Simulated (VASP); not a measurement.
# MnF2: cell size against the level of theory, part 2 of 3

Which functional gives the lattice of MnF2 as experiment finds it, and is a dearer one worth its cost? The start is a cell from a database of measured crystal structures.

VASP 6.6.1, plane waves and PAW; the level of theory is named at each step.

Still holding for the runs below: The magnetic state follows from one typed start and may not be the lowest. Experiment finds antiferromagnetic order in this phase (below 68 K, arxiv:0910.3137), so this ferromagnetic run describes another state.

So far. Step 2 (Relaxation with PBE): It ends with a largest force of 0.008 eV/Å and a pressure of 0.11 GPa. The volume lies +5.1 % from that of the database's start. The conventional cell has a = 4.947 and c = 3.340 Å.

## 3. Relaxation with LDA

This step: LDA, spin-polarised from a ferromagnetic start; plane waves and PAW (Mn_pv, F) (VASP 6.6.1).

LDA, the lowest rung, knows the local density alone.

File INCAR:

```
SYSTEM = MnF2
PREC = Accurate
ENCUT = 560
EDIFF = 1E-06
NELM = 100
ISMEAR = -1
SIGMA = 0.05
LREAL = .FALSE.
ALGO = Normal
GGA = CA
NBANDS = 41
ISPIN = 2
MAGMOM = 4 4 0 0 0 0
LASPH = .TRUE.
LMAXMIX = 4
LORBIT = 11
LWAVE = .FALSE.
LCHARG = .FALSE.
KPAR = 2
IBRION = 2
NSW = 60
ISIF = 3
EDIFFG = -0.01
```

File POSCAR:

```
MnF2
1.0
    4.8509000000      0.0000000000      0.0000000000
    0.0000000000      4.8509000000      0.0000000000
    0.0000000000      0.0000000000      3.3043000000
Mn F
2 4
Direct
    0.0000000000      0.0000000000      0.0000000000
    0.5000000000      0.5000000000      0.5000000000
    0.3046000000      0.3046000000      0.0000000000
    0.1954000000      0.8046000000      0.5000000000
    0.6954000000      0.6954000000      0.0000000000
    0.8046000000      0.1954000000      0.5000000000
```

File KPOINTS:

```
Automatic mesh
0
Gamma
6 6 8
0 0 0
```

PAW data sets: Mn_pv and F (PBE family, release 64).

Run with:

```
$ mpirun -np 2 vasp_std
```

The program printed:

```text
[banner, memory and clock lines left out]
running    2 mpi-ranks, on    1 nodes
 distrk:  each k-point on    1 cores,    2 groups
 distr:  one band on    1 cores,    1 groups

 POSCAR found type information on POSCAR MnF
 POSCAR found :  2 types and       6 ions
|                                                                             |
|               ----> ADVICE to this user running VASP <----                  |
|                                                                             |
|     You enforced a specific xc type in the INCAR file but a different       |
|     [... a line on the potential file left out ...]
|     I HOPE YOU KNOW WHAT YOU ARE DOING!                                     |
|                                                                             |

 LDA part: xc-table for (Slater(with rela. corr.)+CA(PZ))
 , standard interpolation
 POSCAR, INCAR and KPOINTS ok, starting setup
 FFT: planning ... GRIDC
 FFT: planning ... GRID_SOFT
 FFT: planning ... GRID
 WAVECAR not read
 entering main loop
       N       E                     dE             d eps       ncg     rms          rms(c)
DAV:   1     0.691835754867E+03    0.69184E+03   -0.30810E+04  8248   0.157E+03
DAV:   2     0.191398623633E+02   -0.67270E+03   -0.62705E+03  8502   0.465E+02
DAV:   3    -0.439782494597E+02   -0.63118E+02   -0.62097E+02  9458   0.154E+02
DAV:   4    -0.450559696434E+02   -0.10777E+01   -0.10756E+01  8670   0.216E+01
DAV:   5    -0.450675254039E+02   -0.11556E-01   -0.11555E-01  9351   0.227E+00    0.208E+01
DAV:   6    -0.419612614486E+02    0.31063E+01   -0.14513E+01  9669   0.314E+01    0.175E+01
DAV:   7    -0.419162899653E+02    0.44971E-01   -0.12665E+00  8408   0.951E+00    0.116E+01
DAV:   8    -0.418676080362E+02    0.48682E-01   -0.14952E-01  9272   0.283E+00    0.598E+00
DAV:   9    -0.418578887179E+02    0.97193E-02   -0.23989E-02  9040   0.156E+00    0.776E-01
DAV:  10    -0.418587754374E+02   -0.88672E-03   -0.62306E-03  9021   0.483E-01    0.153E-01
DAV:  11    -0.418588913224E+02   -0.11589E-03   -0.29033E-04  8588   0.110E-01    0.849E-02
DAV:  12    -0.418589313487E+02   -0.40026E-04   -0.13850E-05  8787   0.251E-02    0.288E-02
DAV:  13    -0.418589413946E+02   -0.10046E-04   -0.31031E-06  7688   0.107E-02    0.155E-02
DAV:  14    -0.418589416771E+02   -0.28256E-06   -0.63936E-07  4962   0.562E-03
   1 F= -.41858942E+02 E0= -.41858940E+02  d E =-.418589E+02  mag=    10.0000
 curvature:   0.00 expect dE= 0.000E+00 dE for cont linesearch  0.000E+00
 trial: gam= 0.00000 g(F)=  0.710E-03 g(S)=  0.122E+00 ort = 0.000E+00 (trialstep = 0.100E+01)
 search vector abs. value=  0.123E+00
 bond charge predicted
       N       E                     dE             d eps       ncg     rms          rms(c)
DAV:   1    -0.439602211821E+02   -0.21013E+01   -0.35265E+01  9069   0.480E+01    0.125E+01
DAV:   2    -0.419335720451E+02    0.20266E+01   -0.52438E+00  8960   0.165E+01    0.790E+00
DAV:   3    -0.419438246120E+02   -0.10253E-01   -0.32403E-01  8636   0.434E+00    0.268E+00
DAV:   4    -0.419188698184E+02    0.24955E-01   -0.14399E-02  8586   0.746E-01    0.157E+00
DAV:   5    -0.419071522115E+02    0.11718E-01   -0.71442E-03  8631   0.619E-01    0.420E-01
DAV:   6    -0.419075002799E+02   -0.34807E-03   -0.71447E-04  9139   0.242E-01    0.597E-02
DAV:   7    -0.419075178013E+02   -0.17521E-04   -0.68145E-05  8831   0.504E-02    0.320E-02
DAV:   8    -0.419075226870E+02   -0.48857E-05   -0.32488E-06  8850   0.155E-02    0.113E-02
DAV:   9    -0.419075235777E+02   -0.89070E-06   -0.67507E-07  5484   0.605E-03
   2 F= -.41907524E+02 E0= -.41907521E+02  d E =-.485819E-01  mag=    10.0000
[...]
3 F= -.41910429E+02 E0= -.41910427E+02  d E =-.514876E-01  mag=    10.0000
[...]
4 F= -.41910413E+02 E0= -.41910411E+02  d E =-.514714E-01  mag=    10.0000
[...]
5 F= -.41910482E+02 E0= -.41910479E+02  d E =-.687033E-04  mag=    10.0000
[...]
6 F= -.41910529E+02 E0= -.41910527E+02  d E =-.116428E-03  mag=    10.0000
 curvature:  -1.97 expect dE=-0.995E-04 dE for cont linesearch -0.123E-04
 ZBRENT: interpolating
 opt :   3.0948  next Energy=   -41.910538 (dE=-0.125E-03)
 bond charge predicted
       N       E                     dE             d eps       ncg     rms          rms(c)
DAV:   1    -0.419106554162E+02   -0.12593E-03   -0.87663E-03  8383   0.596E-01    0.968E-02
DAV:   2    -0.419105595003E+02    0.95916E-04   -0.24688E-04  8904   0.118E-01    0.605E-02
DAV:   3    -0.419105319294E+02    0.27571E-04   -0.21909E-05  9330   0.359E-02    0.317E-02
DAV:   4    -0.419105221904E+02    0.97390E-05   -0.89504E-06  9838   0.205E-02    0.103E-02
DAV:   5    -0.419105216573E+02    0.53303E-06   -0.17843E-06  5870   0.934E-03
   7 F= -.41910522E+02 E0= -.41910519E+02  d E =-.108623E-03  mag=    10.0000
 curvature:  -1.36 expect dE=-0.521E-04 dE for cont linesearch -0.144E-05
 trial: gam= 0.08989 g(F)=  0.979E-05 g(S)=  0.286E-04 ort =-0.939E-05 (trialstep = 0.139E+01)
 search vector abs. value=  0.374E-04
 reached required accuracy - stopping structural energy minimisation
```

Wall time 8.5 min (2 MPI ranks of Intel Xeon Platinum 8259CL at 2.50GHz (Skylake/Cascade Lake), shared host); peak memory 0.68 GiB.

From OUTCAR (step 3):

```text
 Found     50 irreducible k-points:

   NELECT =      54.0000    total number of electrons

 E-fermi :   4.2757

 spin component 1
 k-point     1 :       0.0000    0.0000    0.0000
  band No.  band energies     occupation
    ...
     28       2.0520      1.00000
     29       2.2341      1.00000
     30       3.2763      1.00000
     31       3.2763      1.00000
     32       3.9100      0.99933
     33       4.6065      0.00134
     34       9.8656      0.00000
     35       9.8656      0.00000
     36      11.7323      0.00000
     37      12.8401      0.00000
    ...

 k-point     2 :       0.1667    0.0000    0.0000
  band No.  band energies     occupation
    ...
     28       2.1590      1.00000
     29       2.1909      1.00000
     30       3.2385      1.00000
     31       3.2461      1.00000
     32       3.8045      0.99992
     33       4.9567      0.00000
     34       9.3224      0.00000
     35      10.0624      0.00000
     36      11.8583      0.00000
     37      13.2209      0.00000
    ...

 k-point     3 :       0.3333    0.0000    0.0000
  band No.  band energies     occupation
    ...
     28       2.0151      1.00000
     29       2.5442      1.00000
     30       3.1628      1.00000
     31       3.1774      1.00000
     32       3.4936      1.00000
     33       5.8562      0.00000
     34       8.2392      0.00000
     35      10.6007      0.00000
     36      11.7667      0.00000
     37      13.5533      0.00000
    ...

 k-point     4 :       0.5000    0.0000    0.0000
  band No.  band energies     occupation
    ...
     28       1.8041      1.00000
     29       3.0371      1.00000
     30       3.0371      1.00000
     31       3.1315      1.00000
     32       3.1315      1.00000
     33       7.0221      0.00000
     34       7.0221      0.00000
     35      11.2879      0.00000
     36      11.2879      0.00000
     37      13.3763      0.00000
    ...

  Total       -0.0290997     -0.0290997     -0.0431418     -0.0000000      0.0000000      0.0000000
  in kB       -0.6266717     -0.6266717     -0.9290737     -0.0000000      0.0000000      0.0000000
  external PRESSURE =      -0.7274724 kB  Pullay stress =       0.0000000 kB

  energy-cutoff  :      560.00
  volume of cell :       74.40
      direct lattice vectors                 reciprocal lattice vectors
     4.781161631 -0.000000000  0.000000000     0.209154192  0.000000000  0.000000000
    -0.000000000  4.781161631  0.000000000     0.000000000  0.209154192  0.000000000
     0.000000000  0.000000000  3.254556026     0.000000000  0.000000000  0.307261572

 POSITION                                       TOTAL-FORCE (eV/Angst)
 -----------------------------------------------------------------------------------
      0.00000      0.00000      0.00000        -0.000000     -0.000000      0.000000
      2.39058      2.39058      1.62728        -0.000000     -0.000000      0.000000
      1.45728      1.45728      0.00000         0.005035      0.005035     -0.000000
      0.93330      3.84786      1.62728        -0.005035      0.005035      0.000000
      3.32388      3.32388      0.00000        -0.005035     -0.005035      0.000000
      3.84786      0.93330      1.62728         0.005035     -0.005035      0.000000
 -----------------------------------------------------------------------------------
    total drift:                                0.000000      0.000000     -0.000000

  FREE ENERGIE OF THE ION-ELECTRON SYSTEM (eV)
  ---------------------------------------------------
  free  energy   TOTEN  =       -41.9105216573 eV

  energy  without entropy=      -41.9105169059  energy(sigma->0) =      -41.91051928

 total charge
# of ion       s       p       d       tot
------------------------------------------
    1        0.183   6.174   4.986  11.344
    2        0.183   6.174   4.986  11.344
    3        1.722   4.348   0.000   6.070
    4        1.722   4.348   0.000   6.070
    5        1.722   4.348   0.000   6.070
    6        1.722   4.348   0.000   6.070
--------------------------------------------------
tot          7.255  29.740   9.972  46.967

 magnetization (x)
# of ion       s       p       d       tot
------------------------------------------
    1        0.021   0.019   4.503   4.544
    2        0.021   0.019   4.503   4.544
    3        0.010   0.095   0.000   0.105
    4        0.010   0.095   0.000   0.105
    5        0.010   0.095   0.000   0.105
    6        0.010   0.095   0.000   0.105
--------------------------------------------------
tot          0.080   0.419   9.007   9.507

[... 9 parts as in an earlier step ...]

[... 9 further parts left out ...]
```

CONTCAR:

```
MnF2
   1.00000000000000
     4.7811616305221198   -0.0000000000000000    0.0000000000000000
    -0.0000000000000000    4.7811616305221198    0.0000000000000000
     0.0000000000000000    0.0000000000000000    3.2545560259695274
  Mn              F
     2     4
Direct
     0.0000000000000000    0.0000000000000000    0.0000000000000000
     0.5000000000000000    0.5000000000000000    0.5000000000000000
     0.3047959656943703    0.3047959656943703    0.0000000000000000
     0.1952040343056296    0.8047959656943704    0.5000000000000000
     0.6952040343056296    0.6952040343056296    0.0000000000000000
     0.8047959656943704    0.1952040343056296    0.5000000000000000
```

The PAW data sets were made with PBE, though LDA sets exist; this is a small mismatch.

Relaxation path:

```tsv
step	energy less that of the first step (eV)	largest force (eV/Å)	pressure (GPa)	volume (Å³)
1	0.0000	0.0606	-4.60	77.75
2	-0.0486	0.0255	1.19	73.64
3	-0.0515	0.0069	0.04	74.39
4	-0.0515	0.0054	-0.11	74.45
5	-0.0515	0.0014	-0.12	74.44
6	-0.0516	0.0104	-0.07	74.38
7	-0.0516	0.0071	-0.07	74.40
```

```tsv
conventional cell, symmetrised	before	after	change
a (Å)	4.851	4.781	-1.4 %
b (Å)	4.851	4.781	-1.4 %
c (Å)	3.304	3.255	-1.5 %
volume (Å³/atom)	12.96	12.40	-4.3 %
```

The relaxed structure:

```xyz
6
Lattice="4.7812 0.0000 0.0000 0.0000 4.7812 0.0000 0.0000 0.0000 3.2546" Properties=species:S:1:pos:R:3 pbc="T T T"
Mn    0.0000    0.0000    0.0000
Mn    2.3906    2.3906    1.6273
F     1.4573    1.4573    0.0000
F     0.9333    3.8479    1.6273
F     3.3239    3.3239    0.0000
F     3.8479    0.9333    1.6273
```

This step gave:

| Item | Value |
| --- | --- |
| free energy (TOTEN) | -41.91 eV |
| Fermi energy | 4.276 eV |
| pressure | -0.07275 GPa |
| gap on the k-mesh | 0.6965 eV |
| least direct gap on the k-mesh | 0.6965 eV |

Spin moment in the PAW sphere by atom:

```tsv
atom	spin moment in the PAW sphere (μB)
Mn1	4.54
Mn2	4.54
F3	0.10
F4	0.10
F5	0.10
F6	0.10
```

It ends at 12.40 Å³/atom, -4.3 % from the start, with -0.07 GPa left. The conventional cell has a = 4.781 and c = 3.255 Å.

## 4. Relaxation with r2SCAN

This step: r2SCAN, spin-polarised from a ferromagnetic start; plane waves and PAW (Mn_pv, F) (VASP 6.6.1).

r2SCAN adds the kinetic-energy density, costs more than a GGA and is run with LASPH.

Edit INCAR of step 3 so:

```diff
@@ -9,3 +9,4 @@
 ALGO = Normal
-GGA = CA
+METAGGA = R2SCAN
+LASPH = .TRUE.
 NBANDS = 41
@@ -13,3 +14,2 @@
 MAGMOM = 4 4 0 0 0 0
-LASPH = .TRUE.
 LMAXMIX = 4
```

POSCAR is that of step 3.

KPOINTS is that of step 3.

Run with:

```
$ mpirun -np 2 vasp_std
```

The program printed:

```text
[banner, memory and clock lines left out]
running    2 mpi-ranks, on    1 nodes
[...]
[... a notice as in an earlier step ...]

 LDA part: xc-table for (None), standard interpolation
 POSCAR, INCAR and KPOINTS ok, starting setup
[...]
entering main loop
       N       E                     dE             d eps       ncg     rms          rms(c)
DAV:   1     0.694495641837E+03    0.69450E+03   -0.31366E+04  8256   0.160E+03
DAV:   2    -0.939255175001E+01   -0.70389E+03   -0.65497E+03  8527   0.481E+02
DAV:   3    -0.748318550662E+02   -0.65439E+02   -0.64515E+02  9413   0.159E+02
DAV:   4    -0.759329126792E+02   -0.11011E+01   -0.10989E+01  8741   0.221E+01
[...]
DAV:  14    -0.593725646598E+02   -0.18791E-04   -0.15707E-05  9097   0.283E-02    0.244E-02
DAV:  15    -0.593725716212E+02   -0.69614E-05   -0.11475E-05  7986   0.179E-02    0.328E-03
DAV:  16    -0.593725721706E+02   -0.54944E-06   -0.44881E-07  5161   0.435E-03
   1 F= -.59372572E+02 E0= -.59372572E+02  d E =-.593726E+02  mag=    10.0000
[... from here on, the cycles between the ionic steps are left out ...]
   2 F= -.59375658E+02 E0= -.59375658E+02  d E =-.308554E-02  mag=    10.0000
   3 F= -.59375880E+02 E0= -.59375880E+02  d E =-.330802E-02  mag=    10.0000
   4 F= -.59375874E+02 E0= -.59375874E+02  d E =-.330186E-02  mag=    10.0000
   5 F= -.59375960E+02 E0= -.59375960E+02  d E =-.859780E-04  mag=    10.0000
   6 F= -.59376004E+02 E0= -.59376004E+02  d E =-.129819E-03  mag=    10.0000
[...]
reached required accuracy - stopping structural energy minimisation
```

It took 32 min on 2 MPI ranks; peak memory 0.83 GiB; 57 min of CPU time.

Parts of OUTCAR (step 4):

```text
  Total        0.0029536      0.0029536      0.0078236      0.0000000      0.0000000      0.0000000
  in kB        0.0601236      0.0601236      0.1592595      0.0000000      0.0000000      0.0000000
  external PRESSURE =       0.0931689 kB  Pullay stress =       0.0000000 kB

 POSITION                                       TOTAL-FORCE (eV/Angst)
 -----------------------------------------------------------------------------------
      0.00000      0.00000      3.31409        -0.000000      0.000000      0.000000
      2.43666      2.43666      1.65704        -0.000000      0.000000      0.000000
      1.48650      1.48650      0.00000        -0.000597     -0.000597      0.000000
      0.95016      3.92316      1.65704         0.000597     -0.000597      0.000000
      3.38682      3.38682      3.31409         0.000597      0.000597     -0.000000
      3.92316      0.95016      1.65704        -0.000597      0.000597      0.000000
 -----------------------------------------------------------------------------------
    total drift:                                0.000000     -0.000000     -0.000000

  FREE ENERGIE OF THE ION-ELECTRON SYSTEM (eV)
  ---------------------------------------------------
  free  energy   TOTEN  =       -59.3760038526 eV

  energy  without entropy=      -59.3760038524  energy(sigma->0) =      -59.37600385

 magnetization (x)
# of ion       s       p       d       tot
------------------------------------------
    1        0.021   0.019   4.596   4.636
    2        0.021   0.019   4.596   4.636
    3        0.009   0.070   0.000   0.079
    4        0.009   0.070   0.000   0.079
    5        0.009   0.070   0.000   0.079
    6        0.009   0.070   0.000   0.079
--------------------------------------------------
tot          0.077   0.318   9.193   9.588

[... 2 parts as in an earlier step ...]

[... 2 further parts left out ...]
[key lines of the parts left out:]
E-fermi :   3.6921
```

The PAW data sets were made with PBE, which is usual practice but a small mismatch for other functionals.

Relaxation path:

```tsv
step	energy less that of the first step (eV)	largest force (eV/Å)	pressure (GPa)	volume (Å³)
1	0.0000	0.0131	1.24	77.75
2	-0.0031	0.0234	-0.27	78.89
3	-0.0033	0.0212	0.03	78.65
4	-0.0033	0.0215	-0.01	78.68
5	-0.0034	0.0124	0.01	78.69
6	-0.0034	0.0008	0.01	78.71
```

```tsv
conventional cell, symmetrised	before	after	change
a (Å)	4.851	4.873	+0.5 %
b (Å)	4.851	4.873	+0.5 %
c (Å)	3.304	3.314	+0.3 %
volume (Å³/atom)	12.96	13.12	+1.2 %
```

The relaxed structure:

```xyz
6
Lattice="4.8733 0.0000 0.0000 0.0000 4.8733 0.0000 0.0000 0.0000 3.3141" Properties=species:S:1:pos:R:3 pbc="T T T"
Mn    0.0000    0.0000    0.0000
Mn    2.4367    2.4367    1.6570
F     1.4865    1.4865    0.0000
F     0.9502    3.9232    1.6570
F     3.3868    3.3868    0.0000
F     3.9232    0.9502    1.6570
```

Spin moment in the PAW sphere by atom:

```tsv
atom	spin moment in the PAW sphere (μB)
Mn1	4.64
Mn2	4.64
F3	0.08
F4	0.08
F5	0.08
F6	0.08
```

It ends at 13.12 Å³/atom, +1.2 % from the start, with 0.01 GPa left. The conventional cell has a = 4.873 and c = 3.314 Å.

[end of part 2 of 3]

[Lines on the potential files, build, host, timing and source positions are cut from VASP's logs without a mark.]

[Logs are printed without paths, hosts, clocks, repeated set-up lines and the standing remarks that a program may print on its own settings, such as how far it seeks lower states.]

[Hosts, paths, dates, database ids (printed as entryN), source tags and the programs' standing remarks are cut or masked in the printed files.]

[A measured line is paired with the nearest computed mode of its activity, which favours agreement.]

[In band tables of VASP the shares of atoms and orbitals are scaled to a sum of 1 inside the atoms' spheres.]
